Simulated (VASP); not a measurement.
# Be3Ir (I4/mmm) in VASP: single point with r2SCAN

Aim: the single point of Be3Ir with r2SCAN.

All numbers are computed with VASP 6.6.1; they aren't measurements. Logs are shortened: lines on timing, memory, paths and dates and some standing lists are left out, and cuts for length are marked.

**1. The cell of the first run**

The structure is tetragonal, space group I4/mmm (No. 139). Conventional cell: a = 3.263 Å, b = 3.263 Å, c = 7.251 Å, α = 90.00°, β = 90.00°, γ = 90.00°. Within 3.0 Å of Be (site symmetry -4m2) lie 8 Be at 2.31 to 2.44 Å and 4 Ir at 2.44 Å. Be (site symmetry 4/mmm) has 4 Ir at 2.31 Å and 8 Be at 2.44 Å within 3.0 Å. Within 3.0 Å of Ir (site symmetry 4/mmm) lie 12 Be at 2.31 to 2.44 Å.

**2. Single point, r2SCAN**

POSCAR reads:

```
Be3Ir
1.0
   -1.6316080500      1.6316080500      3.6255722900
    1.6316080500     -1.6316080500      3.6255722900
    1.6316080500      1.6316080500     -3.6255722900
Be Ir
3 1
Direct
    0.7500000000      0.2500000000      0.5000000000
    0.2500000000      0.7500000000      0.5000000000
    0.5000000000      0.5000000000      0.0000000000
    0.0000000000      0.0000000000      0.0000000000
```

INCAR.step1 reads:

```
SYSTEM = Be3Ir
PREC = Accurate
ENCUT = 520
ISMEAR = 0
SIGMA = 0.1
LREAL = .False.
LASPH = .True.
NELM = 100
NBANDS = 16
GGA = PE
ALGO = Normal
EDIFF = 1E-4
LWAVE = .True.
LCHARG = .False.
```

INCAR.step2 reads:

```
SYSTEM = Be3Ir
PREC = Accurate
ENCUT = 520
EDIFF = 1E-6
ISMEAR = 0
SIGMA = 0.1
LREAL = .False.
LASPH = .True.
NELM = 100
ALGO = Normal
ISIF = 2
LWAVE = .False.
LCHARG = .True.
METAGGA = R2SCAN
LMIXTAU = .True.
LELF = .True.
LVHAR = .True.
NBANDS = 16
ISTART = 1
```

KPOINTS reads:

```
regular mesh
0
Gamma
  10 10 10
  0 0 0
```

Potentials or basis: VASP PAW PBE potentials, release 64 (Be, Ir).

The run is started by

```bash
cat potpaw_PBE.64/Be/POTCAR potpaw_PBE.64/Ir/POTCAR > POTCAR
cp INCAR.step1 INCAR
mpirun -np 1 vasp_std > vasp.out
cp INCAR.step2 INCAR
mpirun -np 1 vasp_std > vasp.out
```

OUTCAR:

```text
SYSTEM = Be3Ir
   PREC = Accurate
   ENCUT = 520
   EDIFF = 1E-6
   ISMEAR = 0
   LREAL = .False.
   LASPH = .True.
   NELM = 100
   ISIF = 2
   METAGGA = R2SCAN
   ISTART = 1

 ion  position               nearest neighbor table
   1  0.750  0.250  0.500-   2 2.31   2 2.31   2 2.31   2 2.31   4 2.44   4 2.44   4 2.44   4 2.44

   2  0.250  0.750  0.500-   1 2.31   1 2.31   1 2.31   1 2.31   4 2.44   4 2.44   4 2.44   4 2.44

   3  0.500  0.500  0.000-   4 2.31   4 2.31   4 2.31   4 2.31
   4  0.000  0.000  0.000-   3 2.31   3 2.31   3 2.31   3 2.31   2 2.44   1 2.44   2 2.44   2 2.44
                             1 2.44   1 2.44   2 2.44   1 2.44

  LATTYP: Found a body centered tetragonal cell.
 ALAT       =     3.2632161000
 C/A-ratio  =     2.2220853164

  Lattice vectors:

 A1 = (  -1.6316080500,   1.6316080500,   3.6255722900)
 A2 = (   1.6316080500,  -1.6316080500,   3.6255722900)
 A3 = (   1.6316080500,   1.6316080500,  -3.6255722900)

Analysis of symmetry for initial positions (statically):
=====================================================================
 Subroutine PRICEL returns:
 Original cell was already a primitive cell.

 Routine SETGRP: Setting up the symmetry group for a
 body centered tetragonal supercell.

 Subroutine GETGRP returns: Found 16 space group operations
 (whereof 16 operations were pure point group operations)
 out of a pool of 16 trial point group operations.

The static configuration has the point symmetry D_4h.

Analysis of symmetry for dynamics (positions and initial velocities):
=====================================================================
 Subroutine PRICEL returns:
 Original cell was already a primitive cell.

 Routine SETGRP: Setting up the symmetry group for a
 body centered tetragonal supercell.

 Subroutine GETGRP returns: Found 16 space group operations
 (whereof 16 operations were pure point group operations)
 out of a pool of 16 trial point group operations.

The dynamic configuration has the point symmetry D_4h.

 Subroutine INISYM returns: Found 16 space group operations
 (whereof 16 operations are pure point group operations),
 and found     1 'primitive' translations

[... 97 lines left out ...]
   NELM   =    100;   NELMIN=  2; NELMDL=  0     # of ELM steps
   EDIFF  = 0.1E-05   stopping-criterion for ELM
   LREAL  =      F    real-space projection
   EDIFFG = 0.1E-04   stopping-criterion for IOM
   NSW    =      0    number of steps for IOM
   IBRION =     -1    ionic relax: 0-MD 1-quasi-New 2-CG
   NFREE  =      0    steps in history (QN), initial steepest desc. (CG)
   ISIF   =      2    stress and relaxation
   ISYM   =      2    0-nonsym 1-usesym 2-fastsym
   POTIM  = 0.5000    time-step for ionic-motion
   TEBEG  =    0.0;   TEEND  =   0.0 temperature during run
   PSTRESS=    0.0 pullay stress
   NELECT =      15.0000    total number of electrons
   NUPDOWN=      -1.0000    fix difference up-down
   EMIN   =  10.00;   EMAX   =-10.00  energy-range for DOS
   EFERMI =   0.00;   METHOD = LEGACY
   ISMEAR =     0;   SIGMA  =   0.10  broadening in eV -4-tet -1-fermi 0-gaus
   EFERMI_NEDOS =   21; number of points for ismear=-14 and -15
   IALGO  =     38    algorithm
   IMIX   =      4    mixing-type and parameters
     AMIX     =   0.40;   BMIX     =  1.00
     AMIX_MAG =   1.60;   BMIX_MAG =  1.00
  volume/ion in A,a.u.               =       9.65        65.13
  Fermi-wavevector in a.u.,A,eV,Ry     =   1.194582  2.257432 19.415858  1.427025
  Thomas-Fermi vector in A             =   2.330568
   LORBIT       =      0    0 simple, 1 ext, 2 COOP (PROOUT), +10 PAW based schemes
   METAGGA = R2SCAN    functional components
   LHFCALC =     F    Hartree Fock is set to
   AEXX    =    0.0000 exact exchange contribution
   IVDW    =     0    specifies the selected vdW correction
   LEPSILON=     F    determine dielectric tensor
   LRPA    =     F    only Hartree local field effects (RPA)
 non-spin polarized calculation
 Gauss-broadening in eV      SIGMA  =   0.10
  energy-cutoff  :      520.00
  volume of cell :       38.61
 maximum number of plane-waves:      1056
   NGX = 15   NGY = 15   NGZ = 15

 number of electron      15.0000000 magnetization

 Free energy of the ion-electron system (eV)
  ---------------------------------------------------
  ext. energy  EPLUGINS =         0.00000000
  ---------------------------------------------------
  free energy    TOTEN  =       -67.33169207 eV

  energy without entropy =      -67.32518689  energy(sigma->0) =      -67.32843948

 E-fermi :   7.7170     XC(G=0): -12.7074

 val. band max:        7.6928725876   @ k =   0.4000   0.0000  -0.0000
 cond. band min:       7.7340143238   @ k =   0.3000   0.2000   0.2000
 fundamental gap:      0.0411417363
 Fermi energy:         7.7170132020

 k-point     1 :       0.0000    0.0000    0.0000
  band No.  band energies     occupation
      1      -3.8310      2.00000
      2       2.4482      2.00000
      3       2.8630      2.00000
      4       3.7837      2.00000
      5       3.7837      2.00000
      6       5.4093      2.00000
[... 433 lines left out ...]
      3       2.4324      2.00000
      4       3.1686      2.00000
      5       3.8063      2.00000
      6       3.9364      2.00000
[... 8 lines left out ...]
     15      20.3431      0.00000
     16      20.5999      0.00000

 [... further k-points ...]

------------------------ aborting loop because EDIFF is reached ----------------------------------------

  FORCE on cell =-STRESS in cart. coord.  units (eV):
  Direction    XX          YY          ZZ          XY          YZ          ZX
  --------------------------------------------------------------------------------------
  -------------------------------------------------------------------------------------
  Total       -0.0097952     -0.0097952     -0.0379622      0.0000000      0.0000000      0.0000000
  in kB       -0.4064945     -0.4064945     -1.5754125      0.0000000      0.0000000      0.0000000
  external PRESSURE =      -0.7961338 kB  Pullay stress =       0.0000000 kB

 VOLUME and BASIS-vectors are now :
 -----------------------------------------------------------------------------
  energy-cutoff  :      520.00
  volume of cell :       38.61
      direct lattice vectors                 reciprocal lattice vectors
    -1.631608050  1.631608050  3.625572290     0.000000000  0.306446147  0.137909262
     1.631608050 -1.631608050  3.625572290     0.306446147  0.000000000  0.137909262
     1.631608050  1.631608050 -3.625572290     0.306446147  0.306446147  0.000000000

 POSITION                                       TOTAL-FORCE (eV/Angst)
 -----------------------------------------------------------------------------------
      0.00000      1.63161      1.81279        -0.000000      0.000000     -0.000000
      1.63161      0.00000      1.81279        -0.000000     -0.000000      0.000000
      0.00000      0.00000      3.62557         0.000000      0.000000      0.000000
      0.00000      0.00000      0.00000         0.000000      0.000000      0.000000
 -----------------------------------------------------------------------------------
    total drift:                                0.000000     -0.000000     -0.000000

  FREE ENERGIE OF THE ION-ELECTRON SYSTEM (eV)
  ---------------------------------------------------
  free  energy   TOTEN  =       -67.3316920693 eV

  energy  without entropy=      -67.3251868856  energy(sigma->0) =      -67.32843948
```

OUTCAR.step1:

```text
SYSTEM = Be3Ir
   PREC = Accurate
   ENCUT = 520
   ISMEAR = 0
   LREAL = .False.
   LASPH = .True.
[... 688 lines left out ...]
      1.63161      0.00000      1.81279         0.000000     -0.000000      0.000000
      0.00000      0.00000      3.62557         0.000000      0.000000     -0.000000
      0.00000      0.00000      0.00000         0.000000      0.000000     -0.000000
 -----------------------------------------------------------------------------------
    total drift:                                0.000000     -0.000000     -0.000000

  FREE ENERGIE OF THE ION-ELECTRON SYSTEM (eV)
  ---------------------------------------------------
  free  energy   TOTEN  =       -21.9725783490 eV

  energy  without entropy=      -21.9657440112  energy(sigma->0) =      -21.96916118
```

OSZICAR.step1:

```text
N       E                     dE             d eps       ncg     rms          rms(c)
DAV:   1     0.609464098791E+02    0.60946E+02   -0.59723E+03  3304   0.809E+02
DAV:   2    -0.206665278347E+02   -0.81613E+02   -0.67760E+02  3520   0.200E+02
DAV:   3    -0.238232137071E+02   -0.31567E+01   -0.30852E+01  4688   0.409E+01
DAV:   4    -0.238599004307E+02   -0.36687E-01   -0.36657E-01  3576   0.441E+00
DAV:   5    -0.238605336252E+02   -0.63319E-03   -0.63310E-03  4672   0.583E-01    0.182E+01
DAV:   6    -0.223702383837E+02    0.14903E+01   -0.75315E+00  4400   0.316E+01    0.296E+00
DAV:   7    -0.220136665549E+02    0.35657E+00   -0.12661E+00  4072   0.135E+01    0.191E+00
DAV:   8    -0.219811671517E+02    0.32499E-01   -0.27545E-02  3712   0.129E+00    0.823E-01
DAV:   9    -0.219726422107E+02    0.85249E-02   -0.60610E-03  4784   0.813E-01    0.158E-01
DAV:  10    -0.219725783490E+02    0.63862E-04   -0.49317E-04  3912   0.250E-01
   1 F= -.21972578E+02 E0= -.21969161E+02  d E =-.683434E-02
```

Run time: 2.1 min. Hardware: 1 thread of Intel Xeon Platinum 8375C at 2.90GHz (Ice Lake), shared host; peak memory 0.23 GiB.

Results:

| Property | Result |
| --- | --- |
| Free energy | -67.3317 eV |
| Pressure | -0.1 GPa |

Levels at points of the mesh, in eV from the Fermi level:
| k point | band 3 | band 4 | band 5 | band 6 | band 7 | band 8 | band 9 | band 10 | band 11 | band 12 |
| --- | --- | --- | --- | --- | --- | --- | --- | --- | --- | --- |
| (0.00, 0.00, 0.00) | -4.85 | -3.93 | -3.93 | -2.31 | -2.24 | 3.60 | 3.60 | 5.77 | 5.77 | 6.26 |
| (0.50, 0.00, 0.00) | -6.45 | -4.47 | -3.56 | -2.73 | -1.17 | -0.79 | 3.24 | 4.78 | 7.56 | 7.61 |
| (0.50, 0.50, 0.00) | -4.34 | -4.19 | -4.01 | -3.78 | -2.82 | -0.86 | 0.09 | 4.81 | 6.17 | 6.21 |
| (0.50, 0.50, 0.50) | -5.17 | -3.06 | -2.48 | -2.48 | -2.16 | -0.17 | -0.17 | 7.38 | 8.14 | 8.48 |

Caveat: the PAW data sets were made with another functional, which shifts forces and pressure a little; spin-orbit coupling is left out, which moves the levels of the heavy elements.
